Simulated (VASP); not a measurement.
# Li (Im-3m) in VASP: further runs

Li is run at these levels: LDA, PBE; tasks: single point.

All numbers are computed with VASP 6.6.1; they aren't measurements. Logs are shortened: lines on timing, memory, paths and dates and some standing lists are left out, and cuts for length are marked.

## (1) The cell of the first run

It takes space group Im-3m (No. 229, cubic). Conventional cell: a = 3.500 Å, b = 3.500 Å, c = 3.500 Å, α = 90.00°, β = 90.00°, γ = 90.00°. Within 4.0 Å of Li (site symmetry m-3m) lie 14 Li at 3.03 to 3.50 Å.

## (2) Single point, LDA

Contents of INCAR:

```
PREC = Accurate
ENCUT = 520
EDIFF = 1E-6
ISMEAR = -1
SIGMA = 0.05
LREAL = False
LASPH = True
NELM = 80
ALGO = Normal
ISIF = 2
LWAVE = False
LCHARG = False
GGA = CA
NBANDS = 8
```

Contents of KPOINTS:

```
regular mesh
0
Gamma
  13 13 13
```

Contents of POSCAR:

```
Li
1.0
   -1.7500000000      1.7500000000      1.7500000000
    1.7500000000     -1.7500000000      1.7500000000
    1.7500000000      1.7500000000     -1.7500000000
Li
1
Direct
    0.0000000000      0.0000000000      0.0000000000
```

Potentials or basis: VASP PAW LDA potentials, release 64 (Li_sv).

Started as:

```sh
$ cat potpaw_LDA.64/Li_sv/POTCAR > POTCAR
$ mpirun -np 1 vasp_std > vasp.out
```

OUTCAR:

```text
PREC = Accurate
   ENCUT = 520
   EDIFF = 1E-6
   ISMEAR = -1
   LREAL = False
   LASPH = True
   NELM = 80
   ISIF = 2
   GGA = CA

 ion  position               nearest neighbor table
   1  0.000  0.000  0.000-

  LATTYP: Found a body centered cubic cell.
 ALAT       =     3.5000000000

  Lattice vectors:

 A1 = (  -1.7500000000,   1.7500000000,   1.7500000000)
 A2 = (   1.7500000000,  -1.7500000000,   1.7500000000)
 A3 = (   1.7500000000,   1.7500000000,  -1.7500000000)

Analysis of symmetry for initial positions (statically):
=====================================================================
 Subroutine PRICEL returns:
 Original cell was already a primitive cell.

 Routine SETGRP: Setting up the symmetry group for a
 body centered cubic supercell.

 Subroutine GETGRP returns: Found 48 space group operations
 (whereof 48 operations were pure point group operations)
 out of a pool of 48 trial point group operations.

The static configuration has the point symmetry O_h .

Analysis of symmetry for dynamics (positions and initial velocities):
=====================================================================
 Subroutine PRICEL returns:
 Original cell was already a primitive cell.

 Routine SETGRP: Setting up the symmetry group for a
 body centered cubic supercell.

 Subroutine GETGRP returns: Found 48 space group operations
 (whereof 48 operations were pure point group operations)
 out of a pool of 48 trial point group operations.

The dynamic configuration has the point symmetry O_h .

 Subroutine INISYM returns: Found 48 space group operations
 (whereof 48 operations are pure point group operations),
 and found     1 'primitive' translations

----------------------------------------------------------------------------------------

                                     Primitive cell

  volume of cell :      21.4375

  direct lattice vectors                    reciprocal lattice vectors
    -1.750000000  1.750000000  1.750000000     0.000000000  0.285714286  0.285714286
     1.750000000 -1.750000000  1.750000000     0.285714286  0.000000000  0.285714286
     1.750000000  1.750000000 -1.750000000     0.285714286  0.285714286  0.000000000

  length of vectors
     3.031088913  3.031088913  3.031088913     0.404061018  0.404061018  0.404061018

  position of ions in fractional coordinates (direct lattice)
     0.000000000  0.000000000  0.000000000

  ion indices of the primitive-cell ions
   primitive index   ion index
                 1           1

----------------------------------------------------------------------------------------

 KPOINTS: regular mesh

Automatic generation of k-mesh.
 Grid dimensions read from file:
 generate k-points for:   13   13   13

 Generating k-lattice:

  Cartesian coordinates                     Fractional coordinates (reciprocal lattice)
     0.000000000  0.021978022  0.021978022     0.076923077  0.000000000  0.000000000
     0.021978022  0.000000000  0.021978022     0.000000000  0.076923077  0.000000000
     0.021978022  0.021978022  0.000000000     0.000000000  0.000000000  0.076923077

  Length of vectors
     0.031081617  0.031081617  0.031081617

  Shift w.r.t. Gamma in fractional coordinates (k-lattice)
     0.000000000  0.000000000  0.000000000

 Subroutine IBZKPT returns following result:
 ===========================================

 Found     84 irreducible k-points:

 Following reciprocal coordinates:
            Coordinates               Weight
  0.000000  0.000000  0.000000      1.000000
  0.076923  0.000000  0.000000     12.000000
  0.153846  0.000000  0.000000     12.000000
  0.230769  0.000000  0.000000     12.000000
  0.307692  0.000000  0.000000     12.000000
  0.384615  0.000000  0.000000     12.000000
[... 16 lines left out ...]
  0.153846  0.076923  0.076923     24.000000
  0.230769  0.076923  0.076923     24.000000
 [... further k-points ...]
   k-points           NKPTS =     84   k-points in BZ     NKDIM =     84   number of bands    NBANDS=      8
   number of dos      NEDOS =    301   number of ions     NIONS =      1
   total plane-waves  NPLWV =  13824
   dimension x,y,z NGX =    24 NGY =   24 NGZ =   24
   dimension x,y,z NGXF=    48 NGYF=   48 NGZF=   48
   ions per type =               1
   NGX,Y,Z   is equivalent  to a cutoff of  13.16, 13.16, 13.16 a.u.
   NGXF,Y,Z  is equivalent  to a cutoff of  26.33, 26.33, 26.33 a.u.
 SYSTEM =  unknown system
   PREC   = accura    normal or accurate (medium, high low for compatibility)
   ISTART =      0    job   : 0-new  1-cont  2-samecut
   ICHARG =      2    charge: 1-file 2-atom 10-const
   ISPIN  =      1    spin polarized calculation?
   LNONCOLLINEAR =      F non collinear calculations
   LSORBIT =      F    spin-orbit coupling
   LASPH  =      T    aspherical Exc in radial PAW
   ENCUT  =  520.0 eV  38.22 Ry    6.18 a.u.   5.64  5.64  5.64*2*pi/ulx,y,z
   NELM   =     80;   NELMIN=  2; NELMDL= -5     # of ELM steps
   EDIFF  = 0.1E-05   stopping-criterion for ELM
   LREAL  =      F    real-space projection
   EDIFFG = 0.1E-04   stopping-criterion for IOM
   NSW    =      0    number of steps for IOM
   IBRION =     -1    ionic relax: 0-MD 1-quasi-New 2-CG
   NFREE  =      0    steps in history (QN), initial steepest desc. (CG)
   ISIF   =      2    stress and relaxation
   ISYM   =      2    0-nonsym 1-usesym 2-fastsym
   POTIM  = 0.5000    time-step for ionic-motion
   TEBEG  =    0.0;   TEEND  =   0.0 temperature during run
   PSTRESS=    0.0 pullay stress
   NELECT =       3.0000    total number of electrons
   NUPDOWN=      -1.0000    fix difference up-down
   EMIN   =  10.00;   EMAX   =-10.00  energy-range for DOS
   EFERMI =   0.00;   METHOD = LEGACY
   ISMEAR =    -1;   SIGMA  =   0.05  broadening in eV -4-tet -1-fermi 0-gaus
   EFERMI_NEDOS =   21; number of points for ismear=-14 and -15
   IALGO  =     38    algorithm
   IMIX   =      4    mixing-type and parameters
     AMIX     =   0.40;   BMIX     =  1.00
     AMIX_MAG =   1.60;   BMIX_MAG =  1.00
  volume/ion in A,a.u.               =      21.44       144.67
  Fermi-wavevector in a.u.,A,eV,Ry     =   0.849944  1.606162  9.828924  0.722406
  Thomas-Fermi vector in A             =   1.965845
   LORBIT       =      0    0 simple, 1 ext, 2 COOP (PROOUT), +10 PAW based schemes
   GGA     = CA    functional components
   LHFCALC =     F    Hartree Fock is set to
   AEXX    =    0.0000 exact exchange contribution
   IVDW    =     0    specifies the selected vdW correction
   LEPSILON=     F    determine dielectric tensor
   LRPA    =     F    only Hartree local field effects (RPA)
 non-spin polarized calculation
  energy-cutoff  :      520.00
  volume of cell :       21.44
 maximum number of plane-waves:       603
   NGX = 11   NGY = 11   NGZ = 11

 number of electron       2.9999991 magnetization

 Free energy of the ion-electron system (eV)
  ---------------------------------------------------
  ext. energy  EPLUGINS =         0.00000000
  ---------------------------------------------------
  free energy    TOTEN  =        -2.03533062 eV

  energy without entropy =       -2.03151387  energy(sigma->0) =       -2.03342224

 E-fermi :   0.5058     XC(G=0):  -7.0043

 val. band max:        0.4757124325   @ k =  -0.3846   0.4615   0.0769
 cond. band min:       0.5239876793   @ k =   0.4615   0.0000   0.0000
 fundamental gap:      0.0482752468
 Fermi energy:         0.5058476744

 k-point     1 :       0.0000    0.0000    0.0000
  band No.  band energies     occupation
      1     -45.2825      2.00000
      2      -2.9777      2.00000
      3      14.2241      0.00000
      4      14.2241      0.00000
      5      14.2241      0.00000
      6      19.1248      0.00000
      7      19.1248      0.00000
      8      19.1248      0.00000

 k-point     2 :       0.0769    0.0000    0.0000
  band No.  band energies     occupation
      1     -45.2814      2.00000
      2      -2.8694      2.00000
      3      13.5430      0.00000
      4      13.7331      0.00000
      5      14.0539      0.00000
      6      17.7433      0.00000
      7      17.9491      0.00000
      8      19.3089      0.00000

 k-point     3 :       0.1538    0.0000    0.0000
  band No.  band energies     occupation
      1     -45.2787      2.00000
      2      -2.5454      2.00000
      3      11.6514      0.00000
      4      12.7680      0.00000
      5      13.5874      0.00000
      6      16.5554      0.00000
      7      16.7597      0.00000
      8      18.9959      0.00000

 k-point     4 :       0.2308    0.0000    0.0000
  band No.  band energies     occupation
      1     -45.2748      2.00000
      2      -2.0059      2.00000
      3       9.3388      0.00000
      4      11.8247      0.00000
      5      12.9782      0.00000
      6      15.4130      0.00000
      7      16.4889      0.00000
      8      19.2724      0.00000

 k-point     5 :       0.3077    0.0000    0.0000
  band No.  band energies     occupation
      1     -45.2707      2.00000
      2      -1.2587      2.00000
      3       7.1190      0.00000
      4      11.0661      0.00000
      5      12.4046      0.00000
      6      14.5505      0.00000
      7      16.5268      0.00000
      8      19.9869      0.00000
[... 177 lines left out ...]
 k-point    22 :       0.0769    0.0769    0.0769
  band No.  band energies     occupation
      1     -45.2771      2.00000
      2      -2.3295      2.00000
      3      11.7403      0.00000
      4      11.7403      0.00000
      5      11.7776      0.00000
      6      17.1166      0.00000
      7      17.1166      0.00000
      8      20.4985      0.00000

 k-point    23 :       0.1538    0.0769    0.0769
  band No.  band energies     occupation
      1     -45.2736      2.00000
      2      -1.7893      2.00000
      3       9.4285      0.00000
      4      10.7979      0.00000
      5      11.0022      0.00000
      6      17.1968      0.00000
      7      17.3853      0.00000
      8      20.3774      0.00000

 k-point    24 :       0.2308    0.0769    0.0769
  band No.  band energies     occupation
      1     -45.2698      2.00000
      2      -1.0380      2.00000
      3       7.2071      0.00000
      4      10.0380      0.00000
      5      10.3874      0.00000
      6      17.0248      0.00000
      7      17.6050      0.00000
      8      20.6578      0.00000

 [... further k-points ...]
[... 5 lines left out ...]
  --------------------------------------------------------------------------------------
  -------------------------------------------------------------------------------------
  Total       -0.2118982     -0.2118982     -0.2118982      0.0000000      0.0000000     -0.0000000
  in kB      -15.8366665    -15.8366665    -15.8366665      0.0000000      0.0000000     -0.0000000
  external PRESSURE =     -15.8366665 kB  Pullay stress =       0.0000000 kB

 VOLUME and BASIS-vectors are now :
 -----------------------------------------------------------------------------
  energy-cutoff  :      520.00
  volume of cell :       21.44
      direct lattice vectors                 reciprocal lattice vectors
    -1.750000000  1.750000000  1.750000000     0.000000000  0.285714286  0.285714286
     1.750000000 -1.750000000  1.750000000     0.285714286  0.000000000  0.285714286
     1.750000000  1.750000000 -1.750000000     0.285714286  0.285714286  0.000000000

 POSITION                                       TOTAL-FORCE (eV/Angst)
 -----------------------------------------------------------------------------------
      0.00000      0.00000      0.00000         0.000000     -0.000000     -0.000000
 -----------------------------------------------------------------------------------
    total drift:                               -0.000000     -0.000000      0.000000

  FREE ENERGIE OF THE ION-ELECTRON SYSTEM (eV)
  ---------------------------------------------------
  free  energy   TOTEN  =        -2.0353306188 eV

  energy  without entropy=       -2.0315138706  energy(sigma->0) =       -2.03342224
```

Run time: 4.8 s. Hardware: 1 thread of AMD EPYC 9R45 (Zen 5), shared host; peak memory 0.09 GiB.

What came out:

```yaml
Free_energy: -2.0353 eV
Band_gap_on_the_k_mesh: zero (an odd number of electrons rules out a gap without spin polarisation)
```

Caveat: the cutoff is under 1.25 times the usual one of these potentials, so pressure, stress and relaxed cells hold a basis-set (Pulay) error.

## (3) Single point, PBE (20.58 Å³/atom)

This run uses another cell than the first one, of 20.58 Å³/atom.

Contents of INCAR:

```
ALGO = Normal ; EDIFF = 1E-7
ENCUT = 520 ; GGA = PE
ISIF = 2 ; ISMEAR = -1
LASPH = True ; LCHARG = False
LREAL = False ; LWAVE = False
NBANDS = 8 ; NELM = 60
PREC = Accurate ; SIGMA = 0.05
```

Contents of KPOINTS:

```
k-points
0
Gamma
  13 13 13
```

Contents of POSCAR:

```
Li
1.0
   -1.7263484520      1.7263484520      1.7263484520
    1.7263484520     -1.7263484520      1.7263484520
    1.7263484520      1.7263484520     -1.7263484520
Li
1
Direct
    0.0000000000      0.0000000000      0.0000000000
```

Potentials or basis: VASP PAW PBE potentials, release 64 (Li_sv).

Started as:

```sh
$ cat potpaw_PBE.64/Li_sv/POTCAR > POTCAR
$ mpirun -np 1 vasp_std > vasp.out
```

Wall time 14 s (1 thread of Intel Xeon 8259CL, shared host); peak memory 0.13 GiB.

Results (log left out):

```
Free energy            : -1.9072 eV
Band gap on the k mesh : zero (an odd number of electrons rules out a gap without spin polarisation)
```

Levels at points of the mesh, in eV from the Fermi level:
| k point | band 1 | band 2 | band 3 | band 4 | band 5 |
| --- | --- | --- | --- | --- | --- |
| (0.00, 0.00, 0.00) | -46.61 | -3.59 | 14.39 | 14.39 | 14.39 |

Caveat: the cutoff is under 1.25 times the usual one of these potentials, so pressure, stress and relaxed cells hold a basis-set (Pulay) error.

## (4) Single point, PBE (21.01 Å³/atom)

This run uses another cell than the first one, of 21.01 Å³/atom.

Contents of INCAR:

```
SYSTEM = Li
  ALGO = Normal
  EDIFF = 1E-7
  ENCUT = 520
  GGA = PE
  ISIF = 2
  ISMEAR = -1
  LASPH = .TRUE.
  LCHARG = .TRUE.
  LELF = .TRUE.
  LREAL = .FALSE.
  LVHAR = .TRUE.
  LWAVE = .FALSE.
  NBANDS = 8
  NELM = 100
  PREC = Accurate
  SIGMA = 0.05
```

Contents of KPOINTS:

```
k-points
0
G
  13 13 13
  0 0 0
```

Contents of POSCAR:

```
Li
1.0
   -1.7382546797      1.7382546797      1.7382546797
    1.7382546797     -1.7382546797      1.7382546797
    1.7382546797      1.7382546797     -1.7382546797
Li
1
Direct
    0.0000000000      0.0000000000      0.0000000000
```

Started as:

```sh
$ cat potpaw_PBE.64/Li_sv/POTCAR > POTCAR
$ mpirun -np 1 vasp_std > vasp.out
```

Run time: 14 s. Hardware: 1 thread of Intel Xeon 8259CL, shared host; peak memory 0.13 GiB.

It converged, with:

```yaml
Free_energy: -1.9064 eV
Band_gap_on_the_k_mesh: zero (an odd number of electrons rules out a gap without spin polarisation)
```

Levels at points of the mesh, in eV from the Fermi level:
| k point | band 1 | band 2 | band 3 | band 4 |
| --- | --- | --- | --- | --- |
| (0.00, 0.00, 0.00) | -46.64 | -3.57 | 14.18 | 14.18 |

Caveat: the cutoff is under 1.25 times the usual one of these potentials, so pressure, stress and relaxed cells hold a basis-set (Pulay) error.

## (5) The runs side by side

| level | potentials or basis | cell | gap on the mesh (eV) |
| --- | --- | --- | --- |
| LDA | VASP PAW LDA potentials, release 64 (Li_sv) | a = 3.031 Å, angles 109.5°, 1 atom | none |
| PBE | VASP PAW PBE potentials, release 64 (Li_sv) | a = 2.990 Å, angles 109.5°, 1 atom | none |
| PBE | VASP PAW PBE potentials, release 64 (Li_sv) | a = 3.011 Å, angles 109.5°, 1 atom | none |

Alike in all rows: task single point; no spin polarisation; k mesh 13 × 13 × 13; cutoff (eV) 520; smearing fermi-dirac 0.05 eV.

Caveats: the cutoff is under 1.25 times the usual one of these potentials, so pressure, stress and relaxed cells hold a basis-set (Pulay) error.

Absolute energies hang on the potentials; compare differences alone.
